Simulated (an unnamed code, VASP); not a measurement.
# AlP: VASP beside the unnamed code, part 3 of 3

Aim: how closely do two programs agree when they are given the same cell, functional and k mesh? The cell is taken from a series of runs on this material, whose earlier steps may have relaxed, scaled, displaced or heated it; both programs get it as it stands.

VASP 6.6.1 and the unnamed code.

So far: VASP: zone-centre phonons, LDA, pair 1; the unnamed code: zone-centre phonons, LDA, pair 1; Comparison; VASP: zone-centre phonons, LDA, pair 2; the unnamed code: zone-centre phonons, LDA, pair 2; Differences.

### 8. The unnamed code: zone-centre phonons, LDA, pair 3

Level of this step: the unnamed code beside VASP: Kohn-Sham DFT, plane waves, LDA (unnamed code).

Second derivatives magnify differences that forces hide, and they need a tight electronic threshold. The cell compared in this pair holds 41.72 Å³, against 40.91 Å³ for the pair before.

The cell is taken from a series of runs on this material, whose earlier steps may have relaxed, scaled, displaced or heated it; both programs get it as it stands.

The input, input.yaml:

```yaml
crystal:
  lattice:
    - [0.0, 2.7527024441, 2.7527024441]
    - [2.7527024441, 0.0, 2.7527024441]
    - [2.7527024441, 2.7527024441, 0.0]
  atoms:
    - { symbol: Al, position: [0.0, 0.0, 0.0] }
    - { symbol: P, position: [0.75, 0.75, 0.75] }
kpoints:
  mp_grid: { grid: [12, 12, 12] }
hamiltonian:
  xc: lda
  pseudopotentials: { kind: paw, paw: { folder: soft_1 }, xc_functional: pbe }
scf:
  occupations: { method: fixed }
output:
  eigenvalues: true
phonons:
  method: dfpt
  dielectric: true
  rigid_motions: translations
```

Launch:

```console
$ dft run input.yaml --threads 4 --pin off --max-ram 10240MiB --backend cpu --events-out ev --progress --plain --runs-dir out
```

Numbers of over 12 decimals in the logs are rounded to 6 here.

What it wrote:

```text
[...]
Crystal: 2 atoms, lattice volume = 41.716 Å³
Basis set: ecut = 420 eV, 869 PW (Γ), exchange–correlation on 54×54×54 points (8 copies of the dense FFT grid, shifted against one another)
Bands: 8, of which v1, the nominal top of the filled ones, is band 4 counted from 1 (3 counted from 0)
Symmetry: 24 space group operations
k-points: 280 of 1728 (irreducible under 4 space group operations, time reversal used)
[...]
optical modes at Γ + LO–TO along q̂ = [1.0000, 0.0000, 0.0000]:
      ω (cm⁻¹)  modes    IR ((D/Å)²/amu)
[...]
optical modes at Γ + LO–TO along q̂ = [0.0000, 1.0000, 0.0000]:
      ω (cm⁻¹)  modes    IR ((D/Å)²/amu)
        419.62      2            16.0848
        474.35      1             8.0424
  optical modes at Γ + LO–TO along q̂ = [0.0000, 0.0000, 1.0000]:
      ω (cm⁻¹)  modes    IR ((D/Å)²/amu)
        419.62      2            16.0848
        474.35      1             8.0424
[key lines of the parts left out:]
SCF converged after 7 iterations
Free energy (F): -1240.024368 eV
Fermi energy:    4.617592 eV
```

The job ended after 28 s (4 threads of Arm Neoverse N1, shared host; peak memory 0.56 GiB).

### 9. VASP: zone-centre phonons, LDA, pair 3

The same cell, functional (in two slightly different forms) and mesh now go to VASP, with its own data sets.

The input, INCAR:

```
SYSTEM = AlP
PREC = Accurate
ENCUT = 500
EDIFF = 1E-08
NELM = 120
ISMEAR = 0
SIGMA = 0.01
LREAL = .FALSE.
ALGO = Normal
GGA = CA
NBANDS = 10
LORBIT = 11
LWAVE = .FALSE.
LCHARG = .FALSE.
ISIF = 2
IBRION = 8
LEPSILON = .TRUE.
LASPH = .TRUE.
GGA_COMPAT = .FALSE.
EFERMI = MIDGAP
KPAR = 2
```

The input, POSCAR:

```
AlP
1.0
    0.0000000000      2.7527024441      2.7527024441
    2.7527024441      0.0000000000      2.7527024441
    2.7527024441      2.7527024441      0.0000000000
Al P
1 1
Direct
    0.0000000000      0.0000000000      0.0000000000
    0.7500000000      0.7500000000      0.7500000000
```

The input, KPOINTS:

```
Automatic mesh
0
Gamma
12 12 12
0 0 0
```

Potentials, in the order of the species: Al and P (LDA family, release 64).

Launch:

```console
$ mpirun -np 2 vasp_std
```

What it wrote:

```text
[... set-up lines as in an earlier step ...]
 entering main loop
       N       E                     dE             d eps       ncg     rms          rms(c)
DAV:   1     0.101077704506E+02    0.10108E+02   -0.30693E+03  1448   0.589E+02
DAV:   2    -0.109938919892E+02   -0.21102E+02   -0.20182E+02  1910   0.889E+01
DAV:   3    -0.118104025839E+02   -0.81651E+00   -0.81529E+00  1846   0.181E+01
DAV:   4    -0.118165082078E+02   -0.61056E-02   -0.61051E-02  1792   0.184E+00
[...]
DAV:  11    -0.113971487642E+02   -0.19175E-05   -0.37682E-06  1764   0.114E-02    0.960E-03
DAV:  12    -0.113971486270E+02    0.13718E-06   -0.10946E-06  1608   0.454E-03    0.219E-03
DAV:  13    -0.113971486177E+02    0.92653E-08   -0.52706E-08  1618   0.125E-03
   1 F= -.11397149E+02 E0= -.11397149E+02  d E =0.000000E+00
 Linear response reoptimize wavefunctions to high precision
DAV:   1    -0.113971486169E+02    0.86584E-09   -0.42907E-09  1616   0.345E-04
DAV:   2    -0.113971486169E+02   -0.81286E-11   -0.40565E-11   812   0.488E-05
 Linear response G [H, r] |phi>, progress :
  Direction:   1
[...]
RMM:  10    -0.576341208250E-02    0.64849E-08    0.54843E-09  9993   0.515E-06    0.156E-06
 first order change of Fermi-energy   0.91131E+00
 force on displaced ion       1 direction 1 :  -9.360  -0.000  -0.000
 Born effective charge ion    1 direction 1 :   2.236   0.000   0.000
 Linear response progress:
  Degree of freedom:   2/  2
       N       E                     dE             d eps       ncg     rms          rms(c)
RMM:   1    -0.499733399626E-01   -0.49973E-01    0.41546E-02 13179   0.148E+00
RMM:   2    -0.489334274664E-01    0.10399E-02   -0.12420E-03  8684   0.214E-01    0.112E-01
RMM:   3    -0.491553834320E-01   -0.22196E-03   -0.16741E-04  8969   0.569E-02    0.593E-02
RMM:   4    -0.495828212130E-01   -0.42744E-03   -0.10486E-04  8981   0.430E-02    0.133E-02
[...]
RMM:  10    -0.495726808494E-01   -0.32784E-07   -0.30602E-08 10062   0.111E-05    0.952E-06
RMM:  11    -0.495727005324E-01   -0.19683E-07   -0.32964E-08  9813   0.529E-06    0.131E-06
RMM:  12    -0.495726944768E-01    0.60555E-08    0.21142E-09  7181   0.264E-06    0.191E-07
 first order change of Fermi-energy  -0.91106E+00
 force on displaced ion       2 direction 1 :  -9.365   0.000   0.000
 Born effective charge ion    2 direction 1 :  -2.239   0.000   0.000
 Born effective charges drift removed
 Linear response finished
```

OUTCAR, selected parts (step 9):

```text
  Total       -0.8388272     -0.8388272     -0.8388272     -0.0000000      0.0000000      0.0000000
  in kB      -32.2162741    -32.2162741    -32.2162741     -0.0000000      0.0000000      0.0000000
  external PRESSURE =     -32.2162741 kB  Pullay stress =       0.0000000 kB

 POSITION                                       TOTAL-FORCE (eV/Angst)
 -----------------------------------------------------------------------------------
      0.00000      0.00000      0.00000        -0.000000     -0.000000      0.000000
      4.12905      4.12905      4.12905         0.000000      0.000000     -0.000000
 -----------------------------------------------------------------------------------
    total drift:                                0.000000      0.000000     -0.000000

 MACROSCOPIC STATIC DIELECTRIC TENSOR (including local field effects in DFT)
 ------------------------------------------------------
           8.426498    -0.000000     0.000000
          -0.000000     8.426498    -0.000000
           0.000000    -0.000000     8.426498
 ------------------------------------------------------

 MACROSCOPIC STATIC DIELECTRIC TENSOR IONIC CONTRIBUTION
 ------------------------------------------------------
           2.322282    -0.000000     0.000000
          -0.000000     2.322282    -0.000000
           0.000000    -0.000000     2.322282
 ------------------------------------------------------

[... 1 part as in an earlier step ...]

[... 1 further part left out ...]
```

### 10. Differences

Compared:

```tsv
quantity	unnamed code	VASP	difference
ε∞ xx	8.40	8.43	-0.26 %
ε∞ yy	8.40	8.43	-0.26 %
ε∞ zz	8.40	8.43	-0.26 %
Born charge of Al1 (mean of the diagonal) (e)	2.24	2.24	0.00
Born charge of P2 (mean of the diagonal) (e)	-2.24	-2.24	0.00
optical mode 1 to 3 (cm⁻¹)	419.6	420.2	-0.13 %
```

Modes are paired by rising frequency, not by their patterns, so a pair may set unlike modes beside each other; they are those without the splitting of longitudinal modes.

### 11. Summary of results

```json
{
  "r.m.s. difference of the optical zone-centre modes, each program's sorted by frequency (zone-centre phonons, LDA, pair 1)": "0.56 cm⁻¹",
  "r.m.s. difference of the optical zone-centre modes, each program's sorted by frequency (zone-centre phonons, LDA, pair 2)": "0.54 cm⁻¹",
  "r.m.s. difference of the optical zone-centre modes, each program's sorted by frequency (zone-centre phonons, LDA, pair 3)": "0.56 cm⁻¹"
}
```

The r.m.s. difference of the optical zone-centre modes, each program's sorted by frequency is 0.56 cm⁻¹ (zone-centre phonons, LDA, pair 1). 1 further pair of this series is not shown here. Such differences can come from data sets, numerical settings and the points named under the comparisons, not from the functional's error against experiment.

[Lines on the potential files, build, host, timing and source positions are cut from VASP's logs without a mark.]

[Logs are printed without paths, hosts, clocks, repeated set-up lines and the standing remarks that a program may print on its own settings, such as how far it seeks lower states.]

[Hosts, paths, dates, database ids (printed as entryN), source tags and the programs' standing remarks are cut or masked in the printed files.]

[VASP runs that did not converge can be left out without a line of their own.]
